If the loss of a Raman line is to show that SnSe₂ has oxidised, which calculation can say where the lines of the clean crystal lie? "Thermally Oxidized Memristor and 1T1R Integration for Selector Function and Low‐Power Memory" (2024, doi:10.1002/advs.202401915) followed two lines of an exfoliated multilayer flake. After heating in oxygen Eg vanished and A1g weakened, which the paper reads as surface oxidation. Before it, the lines stood here:

| quantity, as the paper describes it | measured | unit | conditions | method | source |
| --- | --- | --- | --- | --- | --- |
| Raman mode: Eg | 110 | cm⁻¹ | – | Raman spectroscopy, 532 nm excitation; exfoliated multilayer flake (tens of nm thick) before oxidation, on SiO2/Si | this paper |
| Raman mode: A1g | 185 | cm⁻¹ | – | Raman spectroscopy, 532 nm excitation; exfoliated multilayer flake (tens of nm thick), on SiO2/Si; peak weakens after … | this paper |

The paper prints both as whole numbers, without an error. As recalled, SnSe₂ usually shows A1g between 180 and 190 cm⁻¹, while reported Eg positions scatter more, from near 110 cm⁻¹ to several wavenumbers higher in bulk crystals; this flake's value is ordinary but lies towards the low end.

The target is a mean miss of 3 % or less over both lines. That easily separates lines 75 cm⁻¹ apart, and harmonic frequencies deserve no stricter test, because anharmonicity typically lowers measured modes by 1 to 3 %.

VASP 6.6.1 treated the ideal bulk 1T crystal with static nuclei and without spin-orbit coupling, which should matter little for these phonons. Bulk is a fair model: the finished device still held 38 nm of SnSe₂, some sixty layers.

| quantity | level | computed | measured | computed − measured | CPU time in min (processor) |
| --- | --- | --- | --- | --- | --- |
| Eg Raman mode (cm⁻¹) | LDA | 127.4 | 110 | +17.4 (+15.9 %) | 8.8 (EPYC 9R14) |
|  | PBE | 105.7 |  | −4.3 (−4.0 %) | 48 (Xeon 8259CL) |
|  | PBE+D3(BJ) | 123.4 |  | +13.4 (+12.2 %) | 6.7 (Xeon 6975P) |
|  | rev-vdW-DF2 | 119.7 |  | +9.7 (+8.8 %) | 21 (EPYC 9R45) |
|  | r2SCAN | 116.6 |  | +6.6 (+6.0 %) | 120 (EPYC 7R13) |
| A1g Raman mode (cm⁻¹) | LDA | 181.3 | 185 | −3.7 (−2.0 %) | 8.8 (EPYC 9R14) |
|  | PBE | 175.9 |  | −9.1 (−4.9 %) | 48 (Xeon 8259CL) |
|  | PBE+D3(BJ) | 181.1 |  | −3.9 (−2.1 %) | 6.7 (Xeon 6975P) |
|  | rev-vdW-DF2 | 175.6 |  | −9.4 (−5.1 %) | 21 (EPYC 9R45) |
|  | r2SCAN | 187.1 |  | +2.1 (+1.1 %) | 120 (EPYC 7R13) |

**LDA** is the simplest start. Its mean miss is 8.9 %, nearly all from Eg. The layers sit too close, with c at 5.891 Å against 6.136 Å in deposited structures. A gradient correction should loosen them.

**PBE** does so at little extra cost per step, but it lacks dispersion. The first stage below relaxes cell and atoms (`ISIF = 3`); the second displaces the symmetry-distinct atoms both ways by 0.015 Å (`IBRION = 6`, `NFREE = 2`, `POTIM`). Eg is the degenerate pair on lines 5 and 6 of the frequency list, A1g is line 2, and the acoustic modes at the end are properly close to zero.

Input file:

```
=== INCAR.step1 ===
SYSTEM = SnSe2
ALGO = Fast
EDIFF = 1E-8
EDIFFG = -0.002
ENCUT = 600
GGA = PE
IBRION = 2
ISIF = 3
ISMEAR = 0
KPAR = 2
LASPH = .TRUE.
LCHARG = .FALSE.
LREAL = .FALSE.
LWAVE = .FALSE.
NELM = 80
NSW = 40
PREC = Accurate
SIGMA = 0.03
=== INCAR.step2 ===
SYSTEM = SnSe2
ALGO = Fast
EDIFF = 1E-8
ENCUT = 600
GGA = PE
IBRION = 6
ISIF = 2
ISMEAR = 0
KPAR = 2
LASPH = .TRUE.
LCHARG = .FALSE.
LREAL = .FALSE.
LWAVE = .FALSE.
NELM = 80
NFREE = 2
NSW = 1
POTIM = 0.015
PREC = Accurate
SIGMA = 0.03
=== KPOINTS ===
k-points
0
G
  9 9 5
  0 0 0
=== POSCAR at the start ===
SnSe2
1.0
    3.8737634552     -0.0000000000     -0.0000000000
   -1.9368817276      3.3547775604      0.0000000000
   -0.0000000000      0.0000000000      6.9330786927
  Sn              Se
     1     2
Direct
     1.0000000000000000    0.0000000000000000    1.0000000000000000
     0.3333333332999970    0.6666666667000030    0.2301120746917932
     0.6666666667000030    0.3333333332999970    0.7698879253082069
=== PAW datasets ===
Sn_d Se (PBE set)
[the cell comes from an earlier relaxation]
```

Run as:

```
cp INCAR.step1 INCAR
mpirun -np 2 vasp_std > vasp.out
cp CONTCAR POSCAR
cp INCAR.step2 INCAR
mpirun -np 2 vasp_std > vasp.out
```

What it prints ([...] marks what is left out):

```
--- OSZICAR ---
[last line of the first step]
  22 F= -.11873926E+02 E0= -.11873926E+02  d E =-.699561E-06
--- OUTCAR ---
 Subroutine INISYM returns: Found 12 space group operations
 Found     50 irreducible k-points:
[...]
   1 f  =    7.260353 THz    45.618141 2PiTHz  242.179294 cm-1    30.026392 meV
   2 f  =    5.274784 THz    33.142447 2PiTHz  175.947866 cm-1    21.814745 meV
   3 f  =    4.104678 THz    25.790452 2PiTHz  136.917316 cm-1    16.975576 meV
   4 f  =    4.104678 THz    25.790452 2PiTHz  136.917316 cm-1    16.975576 meV
   5 f  =    3.167352 THz    19.901058 2PiTHz  105.651483 cm-1    13.099109 meV
   6 f  =    3.167352 THz    19.901058 2PiTHz  105.651483 cm-1    13.099109 meV
   7 f/i=    0.002457 THz     0.015441 2PiTHz    0.081971 cm-1     0.010163 meV
   8 f/i=    0.002457 THz     0.015441 2PiTHz    0.081971 cm-1     0.010163 meV
   9 f/i=    0.003625 THz     0.022777 2PiTHz    0.120920 cm-1     0.014992 meV
```

Time: 26 min of wall time (48 min of CPU time) on 2 MPI ranks of Intel Xeon Platinum 8259CL at 2.50GHz (Skylake/Cascade Lake), shared host; peak memory 0.72 GiB.

The mean miss falls to 4.4 %, still outside the target. The cell is also badly wrong: c has grown to 6.933 Å and the volume is 16.7 % too large at the start of this run, and its first stage lengthened c further, to 6.979 Å, before the frequencies were taken. The next rung must restore the attraction between layers.

**PBE+D3(BJ)** adds it almost free of charge and brings the volume to within 0.6 %. Yet Eg climbs to 123.4 cm⁻¹ and the mean miss to 7.2 %. PBE's closer Eg therefore probably owed much to layers that barely touch. A dispersion term built from the density itself might balance the forces better.

**rev-vdW-DF2** gives the best c, 6.091 Å, but a mean miss of 6.9 %. Eg is too high and A1g too low, the latter plausibly because the Sn–Se bonds are long (2.746 Å, against 2.68 Å in the starting structure). Bond length cannot be the whole story, though: LDA has shorter bonds, 2.705 Å, and also puts A1g slightly low. Better bonds are the hope for the last and generally dearer rung.

**r2SCAN** shortens them to 2.72 Å.

The input:

```
=== INCAR.step1 ===
ALGO = Normal
EDIFF = 1E-8
EDIFFG = -0.002
ENCUT = 600
IBRION = 2
ISIF = 3
ISMEAR = 0
KPAR = 2
LASPH = True
LCHARG = False
LMIXTAU = True
LREAL = False
LWAVE = False
METAGGA = R2SCAN
NELM = 80
NSW = 40
PREC = Accurate
SIGMA = 0.03
=== INCAR.step2 ===
ALGO = Normal
EDIFF = 1E-8
ENCUT = 600
IBRION = 6
ISIF = 2
ISMEAR = 0
KPAR = 2
LASPH = True
LCHARG = False
LMIXTAU = True
LREAL = False
LWAVE = False
METAGGA = R2SCAN
NELM = 80
NFREE = 2
NSW = 1
POTIM = 0.015
PREC = Accurate
SIGMA = 0.03
=== KPOINTS ===
k-points
0
Gamma
  9 9 5
=== POSCAR at the start ===
SnSe2
1.0
    3.8425214528      0.0000000000      0.0000000000
   -1.9212607264      3.3277211927      0.0000000000
    0.0000000000      0.0000000000      6.5365189161
  Sn              Se
     1     2
Direct
     0.0000000000000000    0.0000000000000000    0.0000000000000000
     0.3333333332999970    0.6666666667000030    0.2408219348309473
     0.6666666667000030    0.3333333332999970    0.7591780651690527
=== PAW datasets ===
Sn_d Se (PBE set)
[the cell comes from an earlier relaxation]
```

Launched with:

```
cp INCAR.step1 INCAR
mpirun -np 2 vasp_std > vasp.out
cp CONTCAR POSCAR
cp INCAR.step2 INCAR
mpirun -np 2 vasp_std > vasp.out
```

Output ([...] marks what is left out):

```
--- OSZICAR ---
[last line of the first step]
   9 F= -.54641085E+02 E0= -.54641085E+02  d E =-.215955E-04
--- OUTCAR ---
 Subroutine INISYM returns: Found 12 space group operations
 Found     50 irreducible k-points:
   k-points           NKPTS =     50   k-points in BZ     NKDIM =     50   number of bands    NBANDS=     17
[...]
   1 f  =    7.521126 THz    47.256626 2PiTHz  250.877745 cm-1    31.104862 meV
   2 f  =    5.607895 THz    35.235446 2PiTHz  187.059256 cm-1    23.192381 meV
   3 f  =    4.358522 THz    27.385400 2PiTHz  145.384637 cm-1    18.025390 meV
   4 f  =    4.358522 THz    27.385400 2PiTHz  145.384637 cm-1    18.025390 meV
   5 f  =    3.495165 THz    21.960772 2PiTHz  116.586170 cm-1    14.454836 meV
   6 f  =    3.495165 THz    21.960772 2PiTHz  116.586170 cm-1    14.454836 meV
   7 f/i=    0.000314 THz     0.001971 2PiTHz    0.010465 cm-1     0.001298 meV
   8 f/i=    0.000314 THz     0.001971 2PiTHz    0.010465 cm-1     0.001298 meV
   9 f/i=    0.000554 THz     0.003478 2PiTHz    0.018463 cm-1     0.002289 meV
```

The run used 61 min of wall time (2 h of CPU time) on 2 MPI ranks of AMD EPYC 7R13 (Zen 3), shared host; peak memory 0.67 GiB.

A1g is now within 1.1 %, but Eg remains 6.0 % high, and the mean miss of 3.6 % falls just short. Here too c is too long, at 6.537 Å at the start of the run and only slightly less after its first stage. An Eg a few wavenumbers higher, as recalled for bulk crystals, would bring r2SCAN inside the target and move PBE further out.

Across all five levels Eg falls as c grows, while A1g shows no such trend. At the true spacing r2SCAN would thus probably put Eg higher still; a phonon run in the measured cell would settle this. Anharmonicity and laser heating could account for part of the excess in Eg, but they would worsen every A1g that is already too low. Only for r2SCAN, which puts both lines too high, could they help both at once, and its cell is too long. A calibration error shared by both lines could help r2SCAN or, with the opposite sign, PBE, which puts both too low; at the other three levels it would mend one line and worsen the other. A different stacking in the flake could shift Eg as well, but probably too little to explain the larger misses.

r2SCAN and rev-vdW-DF2 have no linear-response runs, hence no dielectric constants, Born charges or LO modes; Eg and A1g carry no dipole and need none.

Against this flake's values no level meets the 3 % target, and the two that come nearest, r2SCAN and PBE, do so in cells that are much too long across the layers. All five keep the lines more than 50 cm⁻¹ apart, so they can tell Eg from A1g, but none places both within 3 %.
